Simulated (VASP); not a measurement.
# CdTe: deformation potentials

CdTe, F-43m (no. 216), 2 atoms in the cell. PBE, deformation potentials by finite strains; PAW potentials Te, Cd (PBE set).

Variation: hydrostatic, xx deformation; Step (strain; for the hydrostatic kind the relative change of volume): 0.01; Strains: hydrostatic, xx.

## Input

INCAR.step1:
```
PREC     = Accurate       # precision mode
ENCUT    = 360            # plane-wave cutoff, eV
EDIFF    = 1E-8           # SCF threshold, eV
LREAL    = F              # projectors in reciprocal space
LASPH    = T              # aspherical terms in the spheres
LWAVE    = F              # write WAVECAR
LCHARG   = F              # write CHGCAR
ALGO     = Normal         # electronic algorithm
NELM     = 100            # most SCF steps
ISMEAR   = 0              # smearing method
SIGMA    = 0.01           # smearing width, eV
EFERMI   = MIDGAP       
GGA      = PE             # functional
IBRION   = 2              # ionic algorithm
ISIF     = 3              # what is computed and relaxed
NSW      = 60             # ionic steps
EDIFFG   = -0.001         # ionic threshold
```

INCAR.step2, as INCAR.step1 but for:
```
- IBRION = 2
- ISIF = 3
- NSW = 60
- EDIFFG = -0.001
+ ISYM = 0
+ NBANDS = 17
```

INCAR.step3, as INCAR.step2 but for:
```
- ISYM = 0
+ ICORELEVEL = 1
```

INCAR.step5, as INCAR.step3 but for:
```
- ICORELEVEL = 1
- NBANDS = 17
+ IBRION = 2
+ ISIF = 2
+ NSW = 40
+ EDIFFG = -0.001
```

KPOINTS.step1:
```
k-points
0
Gamma
  8 8 8
```

KPOINTS.step2:
```
k-points
0
Gamma
  10 10 10
```

KPOINTS.step3:
```
k-points
0
Gamma
  6 6 6
```

KPOINTS_OPT:
```
Gamma, valence top, conduction bottom
3
Reciprocal
 0.0000000000  0.0000000000  0.0000000000 1
 0.0000000000  0.0000000000  0.0000000000 1
 0.0000000000  0.0000000000  0.0000000000 1
```

POSCAR.step1:
```
CdTe
1.0
    0.0000000000      3.2050000000      3.2050000000
    3.2050000000      0.0000000000      3.2050000000
    3.2050000000      3.2050000000      0.0000000000
Te Cd
1 1
Direct
    0.7500000000      0.7500000000      0.7500000000
    0.0000000000      0.0000000000      0.0000000000
```

POSCAR.step2:
```
Te Cd
 1.0000000000000000
    -0.0000000000000000    3.3057039697118040    3.3057039697118040
     3.3057039697118040   -0.0000000000000000    3.3057039697118040
     3.3057039697118040    3.3057039697118040   -0.0000000000000000
 Te  Cd
   1   1
Direct
  0.7499999999999999  0.7499999999999999  0.7500000000000001
  0.0000000000000000  0.0000000000000000 -0.0000000000000000
```

POSCAR.step3:
```
Te Cd
 1.0000000000000000
    -0.0000000000000000    3.2947033011128983    3.2947033011128983
     3.2947033011128983   -0.0000000000000000    3.2947033011128983
     3.2947033011128983    3.2947033011128983   -0.0000000000000000
 Te  Cd
   1   1
Direct
  0.7499999999999999  0.7499999999999999  0.7500000000000001
  0.0000000000000000  0.0000000000000000 -0.0000000000000000
```

POSCAR.step4:
```
Te Cd
 1.0000000000000000
    -0.0000000000000000    3.3167413683888265    3.3167413683888265
     3.3167413683888265   -0.0000000000000000    3.3167413683888265
     3.3167413683888265    3.3167413683888265   -0.0000000000000000
 Te  Cd
   1   1
Direct
  0.7500000000000001  0.7500000000000001  0.7499999999999999
  0.0000000000000000  0.0000000000000000 -0.0000000000000000
```

POSCAR.step5:
```
Te Cd
 1.0000000000000000
     0.0000000000000000    3.3057039697118040    3.3057039697118040
     3.2726469300146861    0.0000000000000000    3.3057039697118040
     3.2726469300146861    3.3057039697118040    0.0000000000000000
 Te  Cd
   1   1
Direct
  0.7500000000000002  0.7499999999999999  0.7499999999999999
  0.0000000000000000  0.0000000000000000  0.0000000000000000
```

POSCAR.step6:
```
Te Cd
   1.00000000000000
     0.0000000000000000    3.3057039697118040    3.3057039697118040
     3.2726469300146861    0.0000000000000000    3.3057039697118040
     3.2726469300146861    3.3057039697118040    0.0000000000000000
  Te              Cd
     1     1
Direct
     0.7500000000000000    0.7500000000000000    0.7500000000000000
     0.0000000000000000    0.0000000000000000    0.0000000000000000
```

POSCAR.step7:
```
Te Cd
 1.0000000000000000
     0.0000000000000000    3.3057039697118040    3.3057039697118040
     3.3387610094089220    0.0000000000000000    3.3057039697118040
     3.3387610094089220    3.3057039697118040    0.0000000000000000
 Te  Cd
   1   1
Direct
  0.7499999999999999  0.7499999999999999  0.7500000000000001
  0.0000000000000000  0.0000000000000000 -0.0000000000000000
```

POSCAR.step8:
```
Te Cd
   1.00000000000000
     0.0000000000000000    3.3057039697118040    3.3057039697118040
     3.3387610094089220    0.0000000000000000    3.3057039697118040
     3.3387610094089220    3.3057039697118040    0.0000000000000000
  Te              Cd
     1     1
Direct
     0.7500000000000000    0.7500000000000000    0.7500000000000000
     0.0000000000000000    0.0000000000000000    0.0000000000000000
```

Commands (each step's output is kept before the next begins):
```
cat potpaw_PBE.64/Te/POTCAR potpaw_PBE.64/Cd/POTCAR > POTCAR
cp INCAR.step1 INCAR
cp KPOINTS.step1 KPOINTS
cp POSCAR.step1 POSCAR
mpirun -np 2 vasp_std > vasp.out
cp CONTCAR POSCAR
cp INCAR.step2 INCAR
cp KPOINTS.step2 KPOINTS
cp POSCAR.step2 POSCAR
mpirun -np 2 vasp_std > vasp.out
cp INCAR.step3 INCAR
cp KPOINTS.step3 KPOINTS
cp POSCAR.step3 POSCAR
mpirun -np 2 vasp_std > vasp.out
cp POSCAR.step4 POSCAR
mpirun -np 2 vasp_std > vasp.out
cp INCAR.step5 INCAR
cp POSCAR.step5 POSCAR
mpirun -np 2 vasp_std > vasp.out
cp INCAR.step3 INCAR
cp POSCAR.step6 POSCAR
mpirun -np 2 vasp_std > vasp.out
cp INCAR.step5 INCAR
cp POSCAR.step7 POSCAR
mpirun -np 2 vasp_std > vasp.out
cp INCAR.step3 INCAR
cp POSCAR.step8 POSCAR
mpirun -np 2 vasp_std > vasp.out
```

## Result

- Gap deformation potential per relative change of volume (eV): -2.95
- The same for the direct gap at Gamma per relative change of volume (eV): -2.95
- Gap deformation potential per strain xx, mean over the states that are equal without strain (eV): -2.96
- The same for the direct gap at Gamma per strain xx, mean over the states that are equal without strain (eV): -2.96

Shift of the valence top, mean over its states that are equal at rest, against the deepest core levels (eV):

| k point | per relative change of volume | per strain xx |
|---|---|---|
| 0.000 0.000 0.000 | -1.13 | -1.12 |

Shift of the conduction bottom, mean over its states that are equal at rest, against the deepest core levels (eV):

| k point | per relative change of volume | per strain xx |
|---|---|---|
| 0.000 0.000 0.000 | -4.08 | -4.08 |

Limits: Runs without spin-orbit coupling miss its shifts and splittings of the band edges, which are large with heavy elements; the relaxation made the cell 10 % larger than the one given; shifts of single edges take the deepest core levels as the reference, which a strain moves a little too.

VASP 6.6.1 took 443 s on 2 cores (Intel Xeon Platinum 8375C @ 2.90GHz (Ice Lake)), a shared host.
